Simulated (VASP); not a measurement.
# LuP (Fm-3m) in VASP: further runs

The runs below take LuP through relaxation of cell and atoms, with PBEsol.

All numbers are computed with VASP 6.6.1; they aren't measurements. Logs are shortened: lines on timing, memory, paths and dates and some standing lists are left out, and cuts for length are marked.

## Step 1: The cell of the first run

It takes space group Fm-3m (No. 225, cubic). Conventional cell: a = 5.447 Å, b = 5.447 Å, c = 5.447 Å, α = 90.00°, β = 90.00°, γ = 90.00°. Within 3.6 Å of Lu (site symmetry m-3m) lie 6 P at 2.72 Å. P (site symmetry m-3m) has 6 Lu at 2.72 Å within 3.6 Å.

## Step 2: Relaxation of cell and atoms, PBEsol, target pressure 1 GPa, at which the enthalpy is minimised

The input, INCAR:

```
PREC = Accurate ; ENCUT = 600
EDIFF = 1E-6 ; ISMEAR = -1
SIGMA = 0.05 ; LREAL = False
LASPH = True ; NELM = 100
ALGO = Normal ; ISIF = 3
LWAVE = False ; LCHARG = False
GGA = PS ; IBRION = 2
NSW = 100 ; EDIFFG = -0.002
PSTRESS = 10.0
```

The input, KPOINTS:

```
Automatic mesh
0
Gamma
  16 16 16
```

The input, POSCAR:

```
LuP
1.0
    0.0000000000      2.7236806390      2.7236806390
    2.7236806390      0.0000000000      2.7236806390
    2.7236806390      2.7236806390      0.0000000000
Lu P
1 1
Direct
    0.0000000000      0.0000000000      0.0000000000
    0.5000000000      0.5000000000      0.5000000000
```

Potentials or basis: VASP PAW PBE potentials, release 64 (Lu, P).

Started as:

```sh
$ cat potpaw_PBE.64/Lu/POTCAR potpaw_PBE.64/P/POTCAR > POTCAR
$ mpirun -np 1 vasp_std > vasp.out
```

OUTCAR:

```text
PREC = Accurate
   ENCUT = 600
   EDIFF = 1E-6
   ISMEAR = -1
   LREAL = False
   LASPH = True
   NELM = 100
   ISIF = 3
   GGA = PS
   IBRION = 2
   NSW = 100
   EDIFFG = -0.002
   PSTRESS = 10.0

 ion  position               nearest neighbor table
   1  0.000  0.000  0.000-   2 2.72   2 2.72   2 2.72   2 2.72   2 2.72   2 2.72
   2  0.500  0.500  0.500-   1 2.72   1 2.72   1 2.72   1 2.72   1 2.72   1 2.72

  LATTYP: Found a face centered cubic cell.
 ALAT       =     5.4473612780

  Lattice vectors:

 A1 = (   0.0000000000,   2.7236806390,   2.7236806390)
 A2 = (   2.7236806390,   0.0000000000,   2.7236806390)
 A3 = (   2.7236806390,   2.7236806390,   0.0000000000)

Analysis of symmetry for initial positions (statically):
=====================================================================
 Subroutine PRICEL returns:
 Original cell was already a primitive cell.

 Routine SETGRP: Setting up the symmetry group for a
 face centered cubic supercell.

 Subroutine GETGRP returns: Found 48 space group operations
 (whereof 48 operations were pure point group operations)
 out of a pool of 48 trial point group operations.

The static configuration has the point symmetry O_h .

Analysis of symmetry for dynamics (positions and initial velocities):
=====================================================================
 Subroutine PRICEL returns:
 Original cell was already a primitive cell.

 Routine SETGRP: Setting up the symmetry group for a
 face centered cubic supercell.

 Subroutine GETGRP returns: Found 48 space group operations
 (whereof 48 operations were pure point group operations)
 out of a pool of 48 trial point group operations.

The dynamic configuration has the point symmetry O_h .

 Subroutine INISYM returns: Found 48 space group operations
 (whereof 48 operations are pure point group operations),
 and found     1 'primitive' translations

----------------------------------------------------------------------------------------

                                     Primitive cell

  volume of cell :      40.4109

  direct lattice vectors                    reciprocal lattice vectors
     0.000000000  2.723680639  2.723680639    -0.183575120  0.183575120  0.183575120
     2.723680639  0.000000000  2.723680639     0.183575120 -0.183575120  0.183575120
     2.723680639  2.723680639  0.000000000     0.183575120  0.183575120 -0.183575120

  length of vectors
     3.851866099  3.851866099  3.851866099     0.317961435  0.317961435  0.317961435

  position of ions in fractional coordinates (direct lattice)
     0.000000000  0.000000000  0.000000000
     0.500000000  0.500000000  0.500000000

  ion indices of the primitive-cell ions
   primitive index   ion index
                 1           1
                 2           2

----------------------------------------------------------------------------------------

 KPOINTS: Automatic mesh

Automatic generation of k-mesh.
 Grid dimensions read from file:
 generate k-points for:   16   16   16

 Generating k-lattice:

  Cartesian coordinates                     Fractional coordinates (reciprocal lattice)
    -0.011473445  0.011473445  0.011473445     0.062500000  0.000000000  0.000000000
     0.011473445 -0.011473445  0.011473445     0.000000000  0.062500000  0.000000000
     0.011473445  0.011473445 -0.011473445     0.000000000  0.000000000  0.062500000

  Length of vectors
     0.019872590  0.019872590  0.019872590

  Shift w.r.t. Gamma in fractional coordinates (k-lattice)
     0.000000000  0.000000000  0.000000000

 Subroutine IBZKPT returns following result:
 ===========================================

 Found    145 irreducible k-points:

 Following reciprocal coordinates:
            Coordinates               Weight
  0.000000  0.000000  0.000000      1.000000
  0.062500  0.000000  0.000000      8.000000
  0.125000  0.000000  0.000000      8.000000
  0.187500  0.000000  0.000000      8.000000
  0.250000  0.000000  0.000000      8.000000
  0.312500  0.000000  0.000000      8.000000
[... 16 lines left out ...]
 -0.125000  0.062500  0.000000     24.000000
 -0.062500  0.062500  0.000000     12.000000
 [... further k-points ...]
   k-points           NKPTS =    145   k-points in BZ     NKDIM =    145   number of bands    NBANDS=     19
   number of dos      NEDOS =    301   number of ions     NIONS =      2
   total plane-waves  NPLWV =  32768
   dimension x,y,z NGX =    32 NGY =   32 NGZ =   32
   dimension x,y,z NGXF=    64 NGYF=   64 NGZF=   64
   ions per type =               1   1
   NGX,Y,Z   is equivalent  to a cutoff of  13.81, 13.81, 13.81 a.u.
   NGXF,Y,Z  is equivalent  to a cutoff of  27.62, 27.62, 27.62 a.u.
 SYSTEM =  unknown system
   PREC   = accura    normal or accurate (medium, high low for compatibility)
   ISTART =      0    job   : 0-new  1-cont  2-samecut
   ICHARG =      2    charge: 1-file 2-atom 10-const
   ISPIN  =      1    spin polarized calculation?
   LNONCOLLINEAR =      F non collinear calculations
   LSORBIT =      F    spin-orbit coupling
   LASPH  =      T    aspherical Exc in radial PAW
   ENCUT  =  600.0 eV  44.10 Ry    6.64 a.u.   7.69  7.69  7.69*2*pi/ulx,y,z
   NELM   =    100;   NELMIN=  2; NELMDL= -5     # of ELM steps
   EDIFF  = 0.1E-05   stopping-criterion for ELM
   LREAL  =      F    real-space projection
   EDIFFG = -.2E-02   stopping-criterion for IOM
   NSW    =    100    number of steps for IOM
   IBRION =      2    ionic relax: 0-MD 1-quasi-New 2-CG
   NFREE  =      1    steps in history (QN), initial steepest desc. (CG)
   ISIF   =      3    stress and relaxation
   ISYM   =      2    0-nonsym 1-usesym 2-fastsym
   POTIM  = 0.5000    time-step for ionic-motion
   TEBEG  =    0.0;   TEEND  =   0.0 temperature during run
   PSTRESS=   10.0 pullay stress
   NELECT =      30.0000    total number of electrons
   NUPDOWN=      -1.0000    fix difference up-down
   EMIN   =  10.00;   EMAX   =-10.00  energy-range for DOS
   EFERMI =   0.00;   METHOD = LEGACY
   ISMEAR =    -1;   SIGMA  =   0.05  broadening in eV -4-tet -1-fermi 0-gaus
   EFERMI_NEDOS =   21; number of points for ismear=-14 and -15
   IALGO  =     38    algorithm
   IMIX   =      4    mixing-type and parameters
     AMIX     =   0.40;   BMIX     =  1.00
     AMIX_MAG =   1.60;   BMIX_MAG =  1.00
  volume/ion in A,a.u.               =      20.21       136.35
  Fermi-wavevector in a.u.,A,eV,Ry     =   1.482344  2.801224 29.896686  2.197344
  Thomas-Fermi vector in A             =   2.596142
   LORBIT       =      0    0 simple, 1 ext, 2 COOP (PROOUT), +10 PAW based schemes
   GGA     = PS    functional components
   LHFCALC =     F    Hartree Fock is set to
   AEXX    =    0.0000 exact exchange contribution
   IVDW    =     0    specifies the selected vdW correction
   LEPSILON=     F    determine dielectric tensor
   LRPA    =     F    only Hartree local field effects (RPA)
 conjugate gradient relaxation of ions
 non-spin polarized calculation
  energy-cutoff  :      600.00
  volume of cell :       40.41
 maximum number of plane-waves:      1369
   NGX = 15   NGY = 15   NGZ = 15

--------------------------------------- Ionic step        1  -------------------------------------------

 number of electron      29.9999997 magnetization

 Free energy of the ion-electron system (eV)
  ---------------------------------------------------
  ext. energy  EPLUGINS =         0.00000000
  ---------------------------------------------------
  free energy    TOTEN  =       -13.91281032 eV

  energy without entropy =      -13.91071675  energy(sigma->0) =      -13.91176353

------------------------ aborting loop because EDIFF is reached ----------------------------------------

  FORCE on cell =-STRESS in cart. coord.  units (eV):
  Direction    XX          YY          ZZ          XY          YZ          ZX
  --------------------------------------------------------------------------------------
  -------------------------------------------------------------------------------------
  Total        0.0925562      0.0925562      0.0925562      0.0000000      0.0000000     -0.0000000
  in kB        3.6695882      3.6695882      3.6695882      0.0000000      0.0000000     -0.0000000
  external PRESSURE =      -6.3304118 kB  Pullay stress =      10.0000000 kB

 VOLUME and BASIS-vectors are now :
 -----------------------------------------------------------------------------
  energy-cutoff  :      600.00
  volume of cell :       40.41
      direct lattice vectors                 reciprocal lattice vectors
     0.000000000  2.723680639  2.723680639    -0.183575120  0.183575120  0.183575120
     2.723680639  0.000000000  2.723680639     0.183575120 -0.183575120  0.183575120
     2.723680639  2.723680639  0.000000000     0.183575120  0.183575120 -0.183575120
[... 160 lines left out ...]
  FREE ENERGIE OF THE ION-ELECTRON SYSTEM (eV)
  ---------------------------------------------------
  free  energy   TOTEN  =       -13.9116063071 eV

  energy  without entropy=      -13.9094893605  energy(sigma->0) =      -13.91054783

  enthalpy is  TOTEN    =       -13.6610404055 eV   P V=        0.2505659016

--------------------------------------- Ionic step        6  -------------------------------------------

 number of electron      29.9999996 magnetization

 Free energy of the ion-electron system (eV)
  ---------------------------------------------------
  ext. energy  EPLUGINS =         0.00000000
  ---------------------------------------------------
  free energy    TOTEN  =       -13.91172295 eV

  energy without entropy =      -13.90960749  energy(sigma->0) =      -13.91066522

 E-fermi :   4.3130     XC(G=0): -11.3324

 val. band max:        4.2779891820   @ k =   0.1250   0.1250   0.0000
 cond. band min:       4.3276525435   @ k =   0.1250   0.0625   0.0000
 fundamental gap:      0.0496633614
 Fermi energy:         4.3129619423

 k-point     1 :       0.0000    0.0000    0.0000
  band No.  band energies     occupation
      1     -51.1689      2.00000
      2     -21.7992      2.00000
      3     -21.7992      2.00000
      4     -21.7992      2.00000
      5      -6.9460      2.00000
      6      -0.0572      2.00000
[... 11 lines left out ...]
     18       5.8616      0.00000
     19       6.7753      0.00000
[... 485 lines left out ...]
 k-point    24 :      -0.0625    0.0625    0.0000
  band No.  band energies     occupation
      1     -51.1681      2.00000
      2     -21.8207      2.00000
      3     -21.8051      2.00000
      4     -21.8001      2.00000
      5      -6.7871      2.00000
      6      -0.0638      2.00000
[... 11 lines left out ...]
     18       6.3910      0.00000
     19       7.1779      0.00000

 [... further k-points ...]

------------------------ aborting loop because EDIFF is reached ----------------------------------------

  FORCE on cell =-STRESS in cart. coord.  units (eV):
  Direction    XX          YY          ZZ          XY          YZ          ZX
  --------------------------------------------------------------------------------------
  -------------------------------------------------------------------------------------
  Total        0.2517491      0.2517491      0.2517491     -0.0000000     -0.0000000      0.0000000
  in kB       10.0426741     10.0426741     10.0426741     -0.0000000     -0.0000000      0.0000000
  external PRESSURE =       0.0426741 kB  Pullay stress =      10.0000000 kB

 VOLUME and BASIS-vectors are now :
 -----------------------------------------------------------------------------
  energy-cutoff  :      600.00
  volume of cell :       40.16
      direct lattice vectors                 reciprocal lattice vectors
     0.000000000  2.718105966  2.718105966    -0.183951622  0.183951622  0.183951622
     2.718105966  0.000000000  2.718105966     0.183951622 -0.183951622  0.183951622
     2.718105966  2.718105966 -0.000000000     0.183951622  0.183951622 -0.183951622

 POSITION                                       TOTAL-FORCE (eV/Angst)
 -----------------------------------------------------------------------------------
      0.00000      0.00000      0.00000         0.000000      0.000000     -0.000000
      2.71811      2.71811      2.71811        -0.000000      0.000000      0.000000
 -----------------------------------------------------------------------------------
    total drift:                                0.000000     -0.000000     -0.000000

  FREE ENERGIE OF THE ION-ELECTRON SYSTEM (eV)
  ---------------------------------------------------
  free  energy   TOTEN  =       -13.9117229480 eV

  energy  without entropy=      -13.9096074913  energy(sigma->0) =      -13.91066522

  enthalpy is  TOTEN    =       -13.6610435952 eV   P V=        0.2506793528

 reached required accuracy - stopping structural energy minimisation
```

It took 6.6 min on 1 thread of Intel Xeon Platinum 8488C (Sapphire Rapids), shared host; peak memory 0.3 GiB.

What came out:

| Item | Value |
| --- | --- |
| Free energy | -13.9117 eV |
| Relaxed volume | 20.08 Å³/atom |
| Relaxed cell | a = 3.844 Å, b = 3.844 Å, c = 3.844 Å, α = 60.00°, β = 60.00°, γ = 60.00° |
| Space group after relaxing (to 0.1 Å) | Fm-3m (No. 225) |
| Energy change on relaxing (the run minimises the enthalpy) | +0.5 meV/atom |
| Ionic steps | 6 |
| Pressure after relaxing | 1.0 GPa |
| Band gap on the k mesh | zero (bands 15 and 16 overlap by 1.41 eV) |

The path:
| step | energy change (eV) | largest force (eV/Å) | pressure (GPa) | volume (Å³) |
| --- | --- | --- | --- | --- |
| 1 | 0.0000 | 0.0000 | 0.37 | 40.41 |
| 2 | 0.0028 | 0.0000 | 1.49 | 39.95 |
| 3 | 0.0010 | 0.0000 | 0.91 | 40.17 |
| 4 | 0.0012 | 0.0000 | 1.02 | 40.14 |
| 5 | 0.0012 | 0.0000 | 1.14 | 40.15 |
| 6 | 0.0011 | 0.0000 | 1.00 | 40.16 |

Final structure:
```cif
data_structure
_symmetry_space_group_name_H-M 'P 1'
_symmetry_Int_Tables_number 1
_cell_length_a 3.8440
_cell_length_b 3.8440
_cell_length_c 3.8440
_cell_angle_alpha 60.000
_cell_angle_beta 60.000
_cell_angle_gamma 60.000
_cell_volume 40.16
loop_
_atom_site_label
_atom_site_type_symbol
_atom_site_fract_x
_atom_site_fract_y
_atom_site_fract_z
_atom_site_occupancy
Lu1 Lu 0.00000 0.00000 0.00000 1
P1 P 0.50000 0.50000 0.50000 1
```

Levels at points of the mesh, in eV from the Fermi level:
| k point | band 13 | band 14 | band 15 | band 16 | band 17 | band 18 |
| --- | --- | --- | --- | --- | --- | --- |
| (0.00, 0.00, 0.00) | 0.72 | 0.72 | 0.72 | 1.55 | 1.55 | 1.55 |
| (0.50, 0.00, 0.00) | -4.23 | -2.21 | -2.21 | 4.14 | 4.91 | 4.91 |
| (0.50, 0.50, 0.00) | -3.16 | -0.74 | -0.68 | -0.68 | 3.50 | 3.83 |

Caveat: the cell is relaxed towards a set pressure, so the run minimises the enthalpy, not the energy; the PAW data sets were made with another functional, which shifts forces and pressure a little; spin-orbit coupling is left out, which moves the levels of the heavy elements.

[end of part 1 of 2]

The gap in the log of VASP goes by the Fermi energy; the results here count the filled bands.